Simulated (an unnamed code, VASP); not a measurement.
# Al2CoO4: VASP beside the unnamed code, part 3 of 3

Aim: how closely do two programs agree when they are given the same cell, functional and k mesh? Of the first pair: The cell is taken from a series of runs on this material, whose earlier steps may have relaxed, scaled, displaced or heated it; both programs get it as it stands.

VASP 6.6.1 and the unnamed code.

So far: The starting structure; the unnamed code: relaxation of cell and atoms, PBEsol; VASP: relaxation of cell and atoms, PBEsol; Comparison; the unnamed code: relaxation of cell and atoms, PBE.

### Step 6. VASP: relaxation of cell and atoms, PBE

Level of this step: PBE, spin-polarised from an antiferromagnetic start; plane waves and PAW (Al, Co, O) (VASP).

Its own start cell and the same functional, mesh and smearing now go to VASP, with its own data sets.

Contents of INCAR:

```
SYSTEM = Al2CoO4
PREC = Accurate
ENCUT = 600
EDIFF = 1E-07
NELM = 200
ISMEAR = 0
SIGMA = 0.02
LREAL = .FALSE.
ALGO = Normal
GGA = PE
NBANDS = 60
ISPIN = 2
MAGMOM = -0 -0 -0 -0 2.35 -2.35 -0.07 0.07 -0.07 -0.07 0.07 0.07 -0.07 0.07
LASPH = .TRUE.
LMAXMIX = 4
LORBIT = 11
LWAVE = .FALSE.
LCHARG = .FALSE.
ISIF = 3
IBRION = 2
NSW = 80
EDIFFG = -0.005
GGA_COMPAT = .FALSE.
NELMIN = 4
KPAR = 4
```

Contents of POSCAR:

```
Al2CoO4
1.0
    0.0000000000      4.0814740993      4.0814740993
    4.0814740993      0.0000000000      4.0814740993
    4.0814740993      4.0814740993      0.0000000000
Al Co O
4 2 8
Direct
    0.6250000000      0.1250000000      0.6250000000
    0.1250000000      0.6250000000      0.6250000000
    0.6250000000      0.6250000000      0.1250000000
    0.6250000000      0.6250000000      0.6250000000
    0.0000000000      0.0000000000      0.0000000000
    0.2500000000      0.2500000000      0.2500000000
    0.3892558885      0.8322323346      0.3892558885
    0.8607441115      0.8607441115      0.8607441115
    0.3892558885      0.3892558885      0.8322323346
    0.8322323346      0.3892558885      0.3892558885
    0.4177676654      0.8607441115      0.8607441115
    0.8607441115      0.8607441115      0.4177676654
    0.3892558885      0.3892558885      0.3892558885
    0.8607441115      0.4177676654      0.8607441115
```

Contents of KPOINTS:

```
Automatic mesh
0
Gamma
4 4 4
0 0 0
```

The projector-augmented-wave data sets are Al, Co and O (PBE family, release 64).

On the command line:

```
$ mpirun -np 4 vasp_std
```

Numbers of over 12 decimals in the logs are rounded to 6 here.

The program printed:

```text
[banner, memory and clock lines left out]
running    4 mpi-ranks, on    1 nodes
[...]
LDA part: xc-table for (Slater+PW92), standard interpolation
 POSCAR, INCAR and KPOINTS ok, starting setup
[...]
entering main loop
       N       E                     dE             d eps       ncg     rms          rms(c)
DAV:   1     0.828758690322E+03    0.82876E+03   -0.37663E+04  1920   0.150E+03
DAV:   2    -0.548155436240E+01   -0.83424E+03   -0.74818E+03  2060   0.395E+02
DAV:   3    -0.113055820105E+03   -0.10757E+03   -0.10326E+03  2224   0.155E+02
DAV:   4    -0.117149240130E+03   -0.40934E+01   -0.40171E+01  2416   0.318E+01
[...]
DAV:  16    -0.101922556354E+03   -0.17812E-05   -0.11927E-05  2744   0.563E-02    0.743E-03
DAV:  17    -0.101922556688E+03   -0.33423E-06   -0.62633E-06  2304   0.121E-02    0.390E-03
DAV:  18    -0.101922556618E+03    0.69746E-07   -0.67054E-07  2088   0.137E-02
   1 F= -.10192256E+03 E0= -.10192256E+03  d E =-.101923E+03  mag=     0.0000
[...]
DAV:   5    -0.101922563645E+03    0.23691E-05   -0.27538E-06  2808   0.130E-02    0.432E-03
DAV:   6    -0.101922563654E+03   -0.91122E-08   -0.70624E-07  2480   0.970E-03
   2 F= -.10192256E+03 E0= -.10192256E+03  d E =-.703564E-05  mag=     0.0000
 trial-energy change:   -0.000007  1 .order   -0.000012   -0.000084    0.000060
 step:   0.5319(harm=  0.5836)  dis= 0.00004  next Energy=  -101.922578 (dE=-0.215E-04)
[...]
N       E                     dE             d eps       ncg     rms          rms(c)
DAV:   1    -0.101922671359E+03   -0.10771E-03   -0.19178E-03  2536   0.281E-01    0.730E-02
DAV:   2    -0.101922582124E+03    0.89235E-04   -0.29376E-04  2616   0.128E-01    0.382E-02
DAV:   3    -0.101922581057E+03    0.10678E-05   -0.14810E-05  2556   0.297E-02    0.218E-02
DAV:   4    -0.101922580274E+03    0.78287E-06   -0.76919E-07  2712   0.768E-03    0.724E-03
DAV:   5    -0.101922579540E+03    0.73415E-06   -0.59547E-07  2636   0.594E-03    0.195E-03
DAV:   6    -0.101922579424E+03    0.11581E-06   -0.11655E-07  1480   0.459E-03    0.972E-04
DAV:   7    -0.101922579387E+03    0.36383E-07   -0.79542E-08  1120   0.165E-03
   3 F= -.10192258E+03 E0= -.10192258E+03  d E =-.227693E-04  mag=    -0.0000
[...]
reached required accuracy - stopping structural energy minimisation
```

OUTCAR, selected parts (step 6):

```text
  Total       -0.0035167     -0.0035167     -0.0035167      0.0000000      0.0000000      0.0000000
  in kB       -0.0414545     -0.0414545     -0.0414545      0.0000000      0.0000000      0.0000000
  external PRESSURE =      -0.0414545 kB  Pullay stress =       0.0000000 kB

 POSITION                                       TOTAL-FORCE (eV/Angst)
 -----------------------------------------------------------------------------------
      3.06061      5.10102      3.06061        -0.000000     -0.000000     -0.000000
      5.10102      3.06061      3.06061        -0.000000     -0.000000     -0.000000
      3.06061      3.06061      5.10102        -0.000000     -0.000000     -0.000000
      5.10102      5.10102      5.10102        -0.000000     -0.000000     -0.000000
      0.00000      0.00000      0.00000        -0.000000     -0.000000     -0.000000
      2.04041      2.04041      2.04041        -0.000000     -0.000000     -0.000000
      4.98462      3.17701      4.98462         0.000700     -0.000700      0.000700
      7.02503      7.02503      7.02503         0.000700      0.000700      0.000700
      4.98462      4.98462      3.17701         0.000700      0.000700     -0.000700
      3.17701      4.98462      4.98462        -0.000700      0.000700      0.000700
      7.02503      5.21741      5.21741         0.000700     -0.000700     -0.000700
      5.21741      5.21741      7.02503        -0.000700     -0.000700      0.000700
      3.17701      3.17701      3.17701        -0.000700     -0.000700     -0.000700
      5.21741      7.02503      5.21741        -0.000700      0.000700     -0.000700
 -----------------------------------------------------------------------------------
    total drift:                                0.000000      0.000000      0.000000

  FREE ENERGIE OF THE ION-ELECTRON SYSTEM (eV)
  ---------------------------------------------------
  free  energy   TOTEN  =      -101.9225793874 eV

  energy  without entropy=     -101.9225793874  energy(sigma->0) =     -101.92257939

 magnetization (x)
# of ion       s       p       d       tot
------------------------------------------
    1        0.000   0.000   0.000   0.000
    2        0.000   0.000   0.000   0.000
    3        0.000   0.000   0.000   0.000
    4        0.000   0.000   0.000   0.000
    5        0.014   0.055   2.465   2.534
    6       -0.014  -0.055  -2.465  -2.534
    7       -0.005  -0.059   0.000  -0.064
    8        0.005   0.059   0.000   0.064
    9       -0.005  -0.059   0.000  -0.064
   10       -0.005  -0.059   0.000  -0.064
   11        0.005   0.059   0.000   0.064
   12        0.005   0.059   0.000   0.064
   13       -0.005  -0.059   0.000  -0.064
   14        0.005   0.059   0.000   0.064
--------------------------------------------------
tot          0.000   0.000   0.000   0.000

[... 2 parts as in an earlier step ...]

[... 2 further parts left out ...]
[key lines of the parts left out:]
E-fermi :   7.2671
```

### Step 7. Comparison

What differs besides the data sets and the points named for the pairs above, as far as they apply: the data sets hold 94 valence electrons in the unnamed code (on its default PAW (the set named soft_2) files) and 78 in VASP. Total energies have different zeros and are not compared.

The two programs side by side:

| quantity | unnamed code | VASP | difference |
| --- | --- | --- | --- |
| volume (Å³) | 136.18 | 135.92 | +0.19 % |
| edge a after relaxation, in the typed setting (Å) | 5.775 | 5.771 | +0.07 % |
| moment on Co6 (μB) | -2.35 | -2.53 | +0.19 |
| moment on Co5 (μB) | 2.35 | 2.53 | -0.19 |
| moment on O8 (μB) | 0.07 | 0.06 | 0.00 |
| moment on O7 (μB) | -0.07 | -0.06 | 0.00 |
| moment on O12 (μB) | 0.07 | 0.06 | 0.00 |
| moment on O11 (μB) | 0.07 | 0.06 | 0.00 |
| moment on O10 (μB) | -0.07 | -0.06 | 0.00 |
| moment on O9 (μB) | -0.07 | -0.06 | 0.00 |

### Step 8. The unnamed code: relaxation of cell and atoms, PBEsol, DFT+U

The relaxed volume is the usual yardstick between codes: in a stiff, nearly cubic crystal its relative difference is about their pressure difference at one cell divided by the bulk modulus.

The cell is taken from a series of runs on this material, whose earlier steps may have relaxed, scaled, displaced or heated it; both programs get it as it stands.

Contents of input.yaml:

```yaml
crystal:
  lattice:
    - [0.0, 4.0402036295, 4.0402036295]
    - [4.0402036295, 0.0, 4.0402036295]
    - [4.0402036295, 4.0402036295, 0.0]
  atoms:
    - { symbol: Al, position: [0.625, 0.125, 0.625] }
    - { symbol: Al, position: [0.125, 0.625, 0.625] }
    - { symbol: Al, position: [0.625, 0.625, 0.125] }
    - { symbol: Al, position: [0.625, 0.625, 0.625] }
    - { symbol: Co, position: [0.0, 0.0, 0.0], spin: 3.0 }
    - { symbol: Co, position: [0.25, 0.25, 0.25], spin: -3.0 }
    - { symbol: O, position: [0.38947184, 0.83158449, 0.38947184] }
    - { symbol: O, position: [0.86052816, 0.86052816, 0.86052816] }
    - { symbol: O, position: [0.38947184, 0.38947184, 0.83158449] }
    - { symbol: O, position: [0.83158449, 0.38947184, 0.38947184] }
    - { symbol: O, position: [0.41841551, 0.86052816, 0.86052816] }
    - { symbol: O, position: [0.86052816, 0.86052816, 0.41841551] }
    - { symbol: O, position: [0.38947184, 0.38947184, 0.38947184] }
    - { symbol: O, position: [0.86052816, 0.41841551, 0.86052816] }
kpoints:
  mp_grid: { grid: [4, 4, 4] }
hamiltonian:
  xc: pbesol
  hubbard: { sites: [{ species: Co, l: d, u_eff: 3.32 }] }
scf:
  occupations: { method: gaussian, width: 0.02 }
output:
  forces: true
  stress: true
  eigenvalues: true
  populations: true
magnetization:
  spin_polarized: true
relax:
  adjacent_minimum: "off"
  f_tol: 0.005
  max_steps: 60
  cell: { stress_tol: 0.03 }
```

On the command line:

```
$ dft run input.yaml --threads 8 --pin off --max-ram 16384MiB --backend cpu --events-out ev --progress --plain --runs-dir out
```

The program printed:

```text
Al: projections on atomic orbitals take those of the free atom [Ne] 3s2 3p1, of charge +0.00 (hamiltonian.pseudopotentials.projection_atoms); the dataset's partial waves leave at most 3.3e-8 of an orbital's norm unspanned inside its sphere
[...]
3     Al      1.8156     0.0000
     4     Co     15.7237     2.6465
     5     Co     15.7237    -2.6465
     6      O      6.8298    -0.0741
     7      O      6.8298     0.0741
     8      O      6.8298    -0.0741
     9      O      6.8298    -0.0741
    10      O      6.8298     0.0741
    11      O      6.8298     0.0741
    12      O      6.8298    -0.0741
    13      O      6.8298     0.0741
  spilling = 0.006932 (of n_electrons = 94.000000)
[key lines of the parts left out:]
SCF converged after 6 iterations
Magnetization: 0.0000 μB (47.0000 up, 47.0000 down)
Free energy (F): -16782.651102 eV
Fermi energy:    10.318588 eV
P = ⅓ Tr σ = 0.0116 GPa (0.116 kbar)
```

The job ended after 13 s (8 threads of Arm Neoverse V2, shared host; peak memory 0.72 GiB).

### Step 9. VASP: relaxation of cell and atoms, PBEsol, DFT+U

The same cell, functional, mesh and smearing now go to VASP, with its own data sets.

Changes to INCAR since step 6:

```diff
@@ -9,6 +9,12 @@
 ALGO = Normal
-GGA = PE
+GGA = PS
 NBANDS = 60
 ISPIN = 2
-MAGMOM = -0 -0 -0 -0 2.35 -2.35 -0.07 0.07 -0.07 -0.07 0.07 0.07 -0.07 0.07
+MAGMOM = 0 0 0 0 2.43 -2.43 -0.05 0.05 -0.05 -0.05 0.05 0.05 -0.05 0.05
+LDAU = .TRUE.
+LDAUTYPE = 2
+LDAUL = -1 2 -1
+LDAUU = 0 3.32 0
+LDAUJ = 0 0 0
+LDAUPRINT = 1
 LASPH = .TRUE.
```

Contents of POSCAR:

```
Al2CoO4
1.0
    0.0000000000      4.0402040000      4.0402040000
    4.0402040000      0.0000000000      4.0402040000
    4.0402040000      4.0402040000      0.0000000000
Al Co O
4 2 8
Direct
    0.6250000000      0.1250000000      0.6250000000
    0.1250000000      0.6250000000      0.6250000000
    0.6250000000      0.6250000000      0.1250000000
    0.6250000000      0.6250000000      0.6250000000
    0.0000000000      0.0000000000      0.0000000000
    0.2500000000      0.2500000000      0.2500000000
    0.3894718559      0.8315844323      0.3894718559
    0.8605281441      0.8605281441      0.8605281441
    0.3894718559      0.3894718559      0.8315844323
    0.8315844323      0.3894718559      0.3894718559
    0.4184155677      0.8605281441      0.8605281441
    0.8605281441      0.8605281441      0.4184155677
    0.3894718559      0.3894718559      0.3894718559
    0.8605281441      0.4184155677      0.8605281441
```

KPOINTS is that of step 6.

On the command line:

```
$ mpirun -np 4 vasp_std
```

The program printed:

```text
[banner, memory and clock lines left out]
running    4 mpi-ranks, on    1 nodes
[...]
[... a notice as in an earlier step ...]

 LDA part: xc-table for (Slater+PW92), standard interpolation
 POSCAR, INCAR and KPOINTS ok, starting setup
[...]
entering main loop
       N       E                     dE             d eps       ncg     rms          rms(c)
DAV:   1     0.825416574177E+03    0.82542E+03   -0.37815E+04  1920   0.150E+03
DAV:   2    -0.224907530266E+01   -0.82767E+03   -0.74200E+03  2060   0.395E+02
DAV:   3    -0.112212092007E+03   -0.10996E+03   -0.10589E+03  2216   0.157E+02
DAV:   4    -0.116313337823E+03   -0.41012E+01   -0.40419E+01  2432   0.319E+01
[...]
DAV:  16    -0.105226546390E+03   -0.19394E-06   -0.33823E-06  2544   0.123E-02    0.244E-03
DAV:  17    -0.105226546500E+03   -0.11061E-06   -0.43920E-07  2192   0.481E-03    0.131E-03
DAV:  18    -0.105226546488E+03    0.12720E-07   -0.37719E-08  1320   0.314E-03
   1 F= -.10522655E+03 E0= -.10522655E+03  d E =-.105227E+03  mag=    -0.0000
[... from here on, the cycles between the ionic steps are left out ...]
   2 F= -.10522801E+03 E0= -.10522801E+03  d E =-.145882E-02  mag=     0.0000
   3 F= -.10523736E+03 E0= -.10523736E+03  d E =-.108096E-01  mag=    -0.0000
   4 F= -.10523735E+03 E0= -.10523735E+03  d E =-.108064E-01  mag=    -0.0000
   5 F= -.10523745E+03 E0= -.10523745E+03  d E =-.942603E-04  mag=    -0.0000
 trial-energy change:   -0.000094  1 .order   -0.000087   -0.000245    0.000071
 step:   0.7186(harm=  0.6982)  dis= 0.00033  next Energy=  -105.237454 (dE=-0.101E-03)
 reached required accuracy - stopping structural energy minimisation
```

Hardware: 4 MPI ranks of AMD EPYC 7R13 (Zen 3), shared host.

Parts of OUTCAR (step 9):

```text
  Total        0.0624732      0.0624732      0.0624732      0.0000000      0.0000000      0.0000000
  in kB        0.7552572      0.7552572      0.7552572      0.0000000      0.0000000      0.0000000
  external PRESSURE =       0.7552572 kB  Pullay stress =       0.0000000 kB

 POSITION                                       TOTAL-FORCE (eV/Angst)
 -----------------------------------------------------------------------------------
      3.03497      5.05828      3.03497         0.000000     -0.000000      0.000000
      5.05828      3.03497      3.03497         0.000000     -0.000000      0.000000
      3.03497      3.03497      5.05828         0.000000     -0.000000      0.000000
      5.05828      5.05828      5.05828         0.000000     -0.000000      0.000000
      0.00000      0.00000      0.00000         0.000000     -0.000000      0.000000
      2.02331      2.02331      2.02331         0.000000     -0.000000      0.000000
      4.94544      3.14782      4.94544         0.000161     -0.000161      0.000161
      6.96875      6.96875      6.96875         0.000161      0.000161      0.000161
      4.94544      4.94544      3.14782         0.000161      0.000161     -0.000161
      3.14782      4.94544      4.94544        -0.000161      0.000161      0.000161
      6.96875      5.17113      5.17113         0.000161     -0.000161     -0.000161
      5.17113      5.17113      6.96875        -0.000161     -0.000161      0.000161
      3.14782      3.14782      3.14782        -0.000161     -0.000161     -0.000161
      5.17113      6.96875      5.17113        -0.000161      0.000161     -0.000161
 -----------------------------------------------------------------------------------
    total drift:                               -0.000000     -0.000000     -0.000000

  FREE ENERGIE OF THE ION-ELECTRON SYSTEM (eV)
  ---------------------------------------------------
  free  energy   TOTEN  =      -105.2374471818 eV

  energy  without entropy=     -105.2374471818  energy(sigma->0) =     -105.23744718

 magnetization (x)
# of ion       s       p       d       tot
------------------------------------------
    1        0.000   0.000   0.000   0.000
    2        0.000   0.000   0.000   0.000
    3        0.000   0.000   0.000   0.000
    4        0.000   0.000   0.000   0.000
    5        0.015   0.052   2.614   2.681
    6       -0.015  -0.052  -2.614  -2.681
    7       -0.003  -0.040   0.000  -0.043
    8        0.003   0.040   0.000   0.043
    9       -0.003  -0.040   0.000  -0.043
   10       -0.003  -0.040   0.000  -0.043
   11        0.003   0.040   0.000   0.043
   12        0.003   0.040   0.000   0.043
   13       -0.003  -0.040   0.000  -0.043
   14        0.003   0.040   0.000   0.043
--------------------------------------------------
tot         -0.000  -0.000  -0.000  -0.000

[... 2 parts as in an earlier step ...]

[... 2 further parts left out ...]
[key lines of the parts left out:]
E-fermi :   6.2651
```

### Step 10. Side by side

What differs besides the data sets and the points named for the pairs above, as far as they apply: U acts on the PAW sphere in VASP and on atomic orbitals in the unnamed code, so only states and trends compare; the data sets hold 94 valence electrons in the unnamed code (on its default PAW (the set named soft_2) files) and 78 in VASP. Total energies have different zeros and are not compared.

Compared:

| quantity | unnamed code | VASP | difference |
| --- | --- | --- | --- |
| volume (Å³) | 133.24 | 132.53 | +0.53 % |
| edge a after relaxation, in the typed setting (Å) | 5.733 | 5.723 | +0.18 % |
| moment on Co6 (μB) | -2.43 | -2.68 | +0.25 |
| moment on Co5 (μB) | 2.43 | 2.68 | -0.25 |

### Step 11. Summary of results

| Property | Result |
| --- | --- |
| difference in volume (relaxation of cell and atoms, PBEsol) | 0.12 % |
| difference in volume (relaxation of cell and atoms, PBE) | 0.19 % |
| difference in volume (relaxation of cell and atoms, PBEsol, DFT+U) | 0.53 % |

The difference in volume is 0.53 % (relaxation of cell and atoms, PBEsol, DFT+U). The data sets hold unlike numbers of valence electrons (94 in the unnamed code and 78 in VASP), so part of the differences may come from the potentials. 1 further pair of this series is not shown here. How closely two codes agree says nothing of how well the functional describes the real material.

[Lines on the potential files, build, host, timing and source positions are cut from VASP's logs without a mark.]

[Logs are printed without paths, hosts, clocks, repeated set-up lines and the standing remarks that a program may print on its own settings, such as how far it seeks lower states.]

[Hosts, paths, dates, database ids (printed as entryN), source tags and the programs' standing remarks are cut or masked in the printed files.]

[VASP runs that did not converge can be left out without a line of their own.]
